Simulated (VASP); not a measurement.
# Lu4Al7B (a cell with a defect) in VASP: relaxation of the atoms with PBEsol

Aim: the relaxation of the atoms of Lu4Al7B (a cell with a defect) with PBEsol.

Program: VASP 6.6.1. These are calculated values, not measurements. Logs are shortened: lines on timing, memory, paths and dates and some standing lists are left out, and cuts for length are marked.

### 1 The cell of the first run

The cell holds a defect, 12 atoms: a = 10.907 Å, b = 5.453 Å, c = 5.453 Å, α = 60.00°, β = 60.00°, γ = 60.00°.

### 2 Relaxation of the atoms, PBEsol

INCAR

```
SYSTEM = Lu4Al7B
ALGO = Normal ; EDIFF = 1E-7
EDIFFG = -0.05 ; ENCUT = 520
GGA = PS ; GGA_COMPAT = .False.
IBRION = 2 ; ISIF = 2
ISMEAR = -1 ; LASPH = .True.
LCHARG = .False. ; LREAL = .False.
LWAVE = .False. ; NELM = 120
NELMIN = 4 ; NSW = 45
PREC = Accurate ; SIGMA = 0.1
```

KPOINTS

```
k-points
0
Gamma
  3 3 3
  0 0 0
```

POSCAR

```
Lu4Al7B
1.0
    0.0000000000      7.7123300000      7.7123300000
    3.8561650000      0.0000000000      3.8561650000
    3.8561650000      3.8561650000      0.0000000000
Lu Al B
4 7 1
Direct
    0.2500000000      0.5000000000      0.5000000000
    0.3750000000      0.7500000000      0.7500000000
    0.7500000000      0.5000000000      0.5000000000
    0.8750000000      0.7500000000      0.7500000000
    0.0625000000      0.1250000000      0.1250000000
    0.0625000000      0.6250000000      0.1250000000
    0.0625000000      0.1250000000      0.6250000000
    0.5625000000      0.1250000000      0.1250000000
    0.8125000000      0.1250000000      0.1250000000
    0.5625000000      0.6250000000      0.1250000000
    0.5625000000      0.1250000000      0.6250000000
    0.3125000000      0.1250000000      0.1250000000
```

Potentials or basis: VASP PAW PBE potentials, release 64 (Lu, Al, B).

Command:

```bash
cat potpaw_PBE.64/Lu/POTCAR potpaw_PBE.64/Al/POTCAR potpaw_PBE.64/B/POTCAR > POTCAR
mpirun -np 1 vasp_std > vasp.out
```

OUTCAR:

```text
SYSTEM = Lu4Al7B
   EDIFF = 1E-7
   EDIFFG = -0.05
   ENCUT = 520
   GGA = PS
   IBRION = 2
   ISIF = 2
   ISMEAR = -1
   LASPH = .True.
   LREAL = .False.
   NELM = 120
   NELMIN = 4
   NSW = 45
   PREC = Accurate

 ion  position               nearest neighbor table
   1  0.250  0.500  0.500-   7 3.20   7 3.20   5 3.20   6 3.20   6 3.20   5 3.20   8 3.20  10 3.20
                            11 3.20   4 3.34   2 3.34   2 3.34   2 3.34
   2  0.375  0.750  0.750-  11 3.20   6 3.20   7 3.20  10 3.20   5 3.20   8 3.20  10 3.20   8 3.20
                            11 3.20   1 3.34   1 3.34   3 3.34   1 3.34
   3  0.750  0.500  0.500-  11 3.20   9 3.20  11 3.20   8 3.20   9 3.20  10 3.20   5 3.20   6 3.20
                             7 3.20   9 3.20  10 3.20   8 3.20   2 3.34   4 3.34   4 3.34   4 3.34
   4  0.875  0.750  0.750-   7 3.20   6 3.20   8 3.20   9 3.20  10 3.20  11 3.20   5 3.20   6 3.20
                             9 3.20   5 3.20   7 3.20   9 3.20   3 3.34   3 3.34   1 3.34   3 3.34
   5  0.062  0.125  0.125-   6 2.73   7 2.73   9 2.73  12 2.73   7 2.73   6 2.73   2 3.20   3 3.20
                             1 3.20   4 3.20   1 3.20   4 3.20
   6  0.062  0.625  0.125-   5 2.73   9 2.73   7 2.73   5 2.73   7 2.73  12 2.73   1 3.20   1 3.20
                             2 3.20   3 3.20   4 3.20   4 3.20
   7  0.062  0.125  0.625-   5 2.73   9 2.73   5 2.73   6 2.73  12 2.73   6 2.73   1 3.20   4 3.20
                             2 3.20   3 3.20   1 3.20   4 3.20
   8  0.562  0.125  0.125-   9 2.73  10 2.73  11 2.73  12 2.73  11 2.73  10 2.73   1 3.20   4 3.20
                             3 3.20   2 3.20   3 3.20   2 3.20
   9  0.812  0.125  0.125-   5 2.73   8 2.73  10 2.73  11 2.73   7 2.73   6 2.73   3 3.20   4 3.20
                             3 3.20   4 3.20   3 3.20   4 3.20
  10  0.562  0.625  0.125-   8 2.73  12 2.73  11 2.73   8 2.73   9 2.73  11 2.73   1 3.20   3 3.20
                             2 3.20   3 3.20   4 3.20   2 3.20
  11  0.562  0.125  0.625-   8 2.73  12 2.73   8 2.73   9 2.73  10 2.73  10 2.73   2 3.20   3 3.20
                             2 3.20   1 3.20   3 3.20   4 3.20
  12  0.312  0.125  0.125-   5 2.73   6 2.73   7 2.73   8 2.73  11 2.73  10 2.73

  LATTYP: Found a trigonal (rhomboedric) cell.
 ALAT       =     9.4456366140
 COS(alpha) =     0.8333333333

  Lattice vectors:

 A1 = (   3.8561650000,  -3.8561650000,  -7.7123300000)
 A2 = (   7.7123300000,  -3.8561650000,  -3.8561650000)
 A3 = (   3.8561650000,  -7.7123300000,  -3.8561650000)

Analysis of symmetry for initial positions (statically):
=====================================================================
 Subroutine PRICEL returns:
 Original cell was already a primitive cell.

 Routine SETGRP: Setting up the symmetry group for a
 trigonal (rhombohedral) supercell.

 Subroutine GETGRP returns: Found 12 space group operations
 (whereof  6 operations were pure point group operations)
 out of a pool of 12 trial point group operations.

The static configuration has the point symmetry C_3v.
 The point group associated with its full space group is D_3d.

Analysis of symmetry for dynamics (positions and initial velocities):
=====================================================================
 Subroutine PRICEL returns:
 Original cell was already a primitive cell.

 Routine SETGRP: Setting up the symmetry group for a
 trigonal (rhombohedral) supercell.

 Subroutine GETGRP returns: Found 12 space group operations
 (whereof  6 operations were pure point group operations)
 out of a pool of 12 trial point group operations.

The dynamic configuration has the point symmetry C_3v.
 The point group associated with its full space group is D_3d.

 Subroutine INISYM returns: Found 12 space group operations
 (whereof  6 operations are pure point group operations),
 and found     1 'primitive' translations

----------------------------------------------------------------------------------------

                                     Primitive cell

  volume of cell :     229.3648

  direct lattice vectors                    reciprocal lattice vectors
     0.000000000  7.712330000  7.712330000    -0.064831251  0.064831251  0.064831251
     3.856165000  0.000000000  3.856165000     0.129662501 -0.129662501  0.129662501
     3.856165000  3.856165000  0.000000000     0.129662501  0.129662501 -0.129662501

  length of vectors
    10.906881683  5.453440842  5.453440842     0.112291020  0.224582040  0.224582040

  position of ions in fractional coordinates (direct lattice)
     0.250000000  0.500000000  0.500000000
     0.375000000  0.750000000  0.750000000
     0.750000000  0.500000000  0.500000000
     0.875000000  0.750000000  0.750000000
     0.062500000  0.125000000  0.125000000
     0.062500000  0.625000000  0.125000000
     0.062500000  0.125000000  0.625000000
     0.562500000  0.125000000  0.125000000
     0.812500000  0.125000000  0.125000000
     0.562500000  0.625000000  0.125000000
     0.562500000  0.125000000  0.625000000
     0.312500000  0.125000000  0.125000000

  ion indices of the primitive-cell ions
   primitive index   ion index
                 1           1
                 2           2
                 3           3
                 4           4
                 5           5
                 6           6
                 7           7
                 8           8
                 9           9
                10          10
                11          11
                12          12

----------------------------------------------------------------------------------------

 KPOINTS: k-points

Automatic generation of k-mesh.
 Grid dimensions read from file:
 generate k-points for:    3    3    3

 Generating k-lattice:

  Cartesian coordinates                     Fractional coordinates (reciprocal lattice)
    -0.021610417  0.021610417  0.021610417     0.333333333  0.000000000  0.000000000
     0.043220834 -0.043220834  0.043220834     0.000000000  0.333333333  0.000000000
     0.043220834  0.043220834 -0.043220834     0.000000000  0.000000000  0.333333333

  Length of vectors
     0.037430340  0.074860680  0.074860680

  Shift w.r.t. Gamma in fractional coordinates (k-lattice)
     0.000000000  0.000000000  0.000000000

 Subroutine IBZKPT returns following result:
 ===========================================

 Found      6 irreducible k-points:

 Following reciprocal coordinates:
            Coordinates               Weight
  0.000000  0.000000  0.000000      1.000000
  0.333333  0.000000  0.000000      2.000000
  0.000000  0.333333  0.000000      6.000000
  0.333333  0.333333  0.000000      6.000000
 -0.333333  0.333333  0.000000      6.000000
  0.000000 -0.333333  0.333333      6.000000
   k-points           NKPTS =      6   k-points in BZ     NKDIM =      6   number of bands    NBANDS=     74
   number of dos      NEDOS =    301   number of ions     NIONS =     12
   total plane-waves  NPLWV = 148176
   dimension x,y,z NGX =    84 NGY =   42 NGZ =   42
   dimension x,y,z NGXF=   168 NGYF=   84 NGZF=   84
   ions per type =               4   7   1
   NGX,Y,Z   is equivalent  to a cutoff of  12.80, 12.80, 12.80 a.u.
   NGXF,Y,Z  is equivalent  to a cutoff of  25.61, 25.61, 25.61 a.u.
 SYSTEM =  Lu4Al7B
   PREC   = accura    normal or accurate (medium, high low for compatibility)
   ISTART =      0    job   : 0-new  1-cont  2-samecut
   ICHARG =      2    charge: 1-file 2-atom 10-const
   ISPIN  =      1    spin polarized calculation?
   LNONCOLLINEAR =      F non collinear calculations
   LSORBIT =      F    spin-orbit coupling
   LASPH  =      T    aspherical Exc in radial PAW
   ENCUT  =  520.0 eV  38.22 Ry    6.18 a.u.  20.28 10.14 10.14*2*pi/ulx,y,z
   NELM   =    120;   NELMIN=  4; NELMDL= -5     # of ELM steps
   EDIFF  = 0.1E-06   stopping-criterion for ELM
   LREAL  =      F    real-space projection
   EDIFFG = -.5E-01   stopping-criterion for IOM
   NSW    =     45    number of steps for IOM
   IBRION =      2    ionic relax: 0-MD 1-quasi-New 2-CG
   NFREE  =      1    steps in history (QN), initial steepest desc. (CG)
   ISIF   =      2    stress and relaxation
   ISYM   =      2    0-nonsym 1-usesym 2-fastsym
   POTIM  = 0.5000    time-step for ionic-motion
   TEBEG  =    0.0;   TEEND  =   0.0 temperature during run
   PSTRESS=    0.0 pullay stress
   NELECT =     124.0000    total number of electrons
   NUPDOWN=      -1.0000    fix difference up-down
   EMIN   =  10.00;   EMAX   =-10.00  energy-range for DOS
   EFERMI =   0.00;   METHOD = LEGACY
   ISMEAR =    -1;   SIGMA  =   0.10  broadening in eV -4-tet -1-fermi 0-gaus
   EFERMI_NEDOS =   21; number of points for ismear=-14 and -15
   IALGO  =     38    algorithm
   IMIX   =      4    mixing-type and parameters
     AMIX     =   0.40;   BMIX     =  1.00
     AMIX_MAG =   1.60;   BMIX_MAG =  1.00
  volume/ion in A,a.u.               =      19.11       128.99
  Fermi-wavevector in a.u.,A,eV,Ry     =   1.333644  2.520221 24.199394  1.778605
  Thomas-Fermi vector in A             =   2.462486
   LORBIT       =      0    0 simple, 1 ext, 2 COOP (PROOUT), +10 PAW based schemes
   GGA     = PS    functional components
   LHFCALC =     F    Hartree Fock is set to
   AEXX    =    0.0000 exact exchange contribution
   IVDW    =     0    specifies the selected vdW correction
   LEPSILON=     F    determine dielectric tensor
   LRPA    =     F    only Hartree local field effects (RPA)
 conjugate gradient relaxation of ions
 non-spin polarized calculation
  energy-cutoff  :      520.00
  volume of cell :      229.36
 maximum number of plane-waves:      6219
 NGX is ok and might be reduce to    84
   NGX = 41   NGY = 21   NGZ = 21

--------------------------------------- Ionic step        1  -------------------------------------------

 number of electron     123.9999996 magnetization

 Free energy of the ion-electron system (eV)
  ---------------------------------------------------
  ext. energy  EPLUGINS =         0.00000000
  ---------------------------------------------------
  free energy    TOTEN  =       -58.86253528 eV

  energy without entropy =      -58.61211722  energy(sigma->0) =      -58.73732625

------------------------ aborting loop because EDIFF is reached ----------------------------------------

  FORCE on cell =-STRESS in cart. coord.  units (eV):
  Direction    XX          YY          ZZ          XY          YZ          ZX
  --------------------------------------------------------------------------------------
  -------------------------------------------------------------------------------------
  Total       -8.4669325     -8.4669325     -8.4669325      1.7909932     -1.7909932      1.7909932
  in kB      -59.1438868    -59.1438868    -59.1438868     12.5105872    -12.5105872     12.5105872
  external PRESSURE =     -59.1438868 kB  Pullay stress =       0.0000000 kB
[... 261 lines left out ...]
  energy  without entropy=      -58.8586359994  energy(sigma->0) =      -58.98467319

--------------------------------------- Ionic step        7  -------------------------------------------

 number of electron     123.9999998 magnetization

 Free energy of the ion-electron system (eV)
  ---------------------------------------------------
  ext. energy  EPLUGINS =         0.00000000
  ---------------------------------------------------
  free energy    TOTEN  =       -59.11136376 eV

  energy without entropy =      -58.85977663  energy(sigma->0) =      -58.98557019

 E-fermi :   5.0611     XC(G=0): -10.7832

 val. band max:        5.0189263360   @ k =  -0.3333   0.3333   0.0000
 cond. band min:       5.0619604607   @ k =   0.3333   0.3333   0.0000
 fundamental gap:      0.0430341247
 Fermi energy:         5.0611133764

 k-point     1 :       0.0000    0.0000    0.0000
  band No.  band energies     occupation
      1     -50.9338      2.00000
      2     -50.9118      2.00000
      3     -50.7507      2.00000
      4     -50.7275      2.00000
      5     -21.6945      2.00000
      6     -21.6945      2.00000
[... 490 lines left out ...]
  FREE ENERGIE OF THE ION-ELECTRON SYSTEM (eV)
  ---------------------------------------------------
  free  energy   TOTEN  =       -59.1113637575 eV

  energy  without entropy=      -58.8597766288  energy(sigma->0) =      -58.98557019

 reached required accuracy - stopping structural energy minimisation
```

Run time: 10 min. Hardware: 1 thread of AMD EPYC 9R45 (Zen 5), shared host; peak memory 0.45 GiB.

Results:

```
Free energy                  : -59.1114 eV
Energy gained by relaxing    : 20.7 meV/atom
Ionic steps                  : 7
Pressure after relaxing      : -6.0 GPa
Largest force after relaxing : 0.036 eV/Å
Band gap on the k mesh       : zero (bands 62 and 63 overlap by 0.31 eV)
```

Forces in eV/Å, atoms in the order of the input:
```
Lu  -0.005  0.005  0.005
Lu   0.005 -0.005 -0.005
Lu  -0.021  0.021  0.021
Lu   0.021 -0.021 -0.021
Al  -0.006 -0.002 -0.002
Al   0.002 -0.002  0.006
Al   0.002  0.006 -0.002
Al   0.006  0.002  0.002
Al   0.000  0.000  0.000
Al  -0.002  0.002 -0.006
Al  -0.002 -0.006  0.002
B    0.000  0.000  0.000
```

Stress tensor (GPa, compression positive):
```
-6.00  1.55  1.55
 1.55 -6.00 -1.55
 1.55 -1.55 -6.00
```

Step by step:
| step | energy change (eV) | largest force (eV/Å) | pressure (GPa) |
| --- | --- | --- | --- |
| 1 | 0.0000 | 0.6272 | -5.91 |
| 2 | -0.0947 | 0.4295 | -6.02 |
| 3 | -0.1600 | 0.4498 | -6.03 |
| 4 | -0.2210 | 0.2289 | -6.07 |
| 5 | -0.2442 | 0.1652 | -6.02 |
| 6 | -0.2482 | 0.0546 | -6.00 |
| 7 | -0.2488 | 0.0361 | -6.00 |

Final structure:
```xyz
12
Lattice="0.0000 7.7123 7.7123 3.8562 0.0000 3.8562 3.8562 3.8562 0.0000" Properties=species:S:1:pos:R:3 pbc="T T T"
Lu    3.8617    3.8507    3.8507
Lu    5.7788    5.7897    5.7897
Lu    3.8693    7.6992    7.6992
Lu    5.7711    9.6536    9.6536
Al    0.8984    1.0589    1.0589
Al    2.7973    1.0589    2.9577
Al    2.7973    2.9577    1.0589
Al    1.0296    4.7253    4.7253
Al    0.9640    6.7483    6.7483
Al    2.9870    4.7253    6.6827
Al    2.9870    6.6827    4.7253
B     0.9640    2.8921    2.8921
```

Levels at points of the mesh, in eV from the Fermi level:
```tsv
k point	band 58	band 59	band 60	band 61	band 62	band 63	band 64	band 65	band 66	band 67
(0.00, 0.00, 0.00)	-1.89	-1.89	-1.62	-1.62	-0.62	0.01	0.08	0.08	1.53	1.99
```

Caveat: the k points lie up to 0.45 Å⁻¹ apart; the PAW data sets were made with another functional, which shifts forces and pressure a little; spin-orbit coupling is left out, which moves the levels of the heavy elements; the relaxation stopped at a loose force limit of 0.05 eV/Å, so its end isn't a converged minimum.

The gap in the log of VASP goes by the Fermi energy; the results here count the filled bands.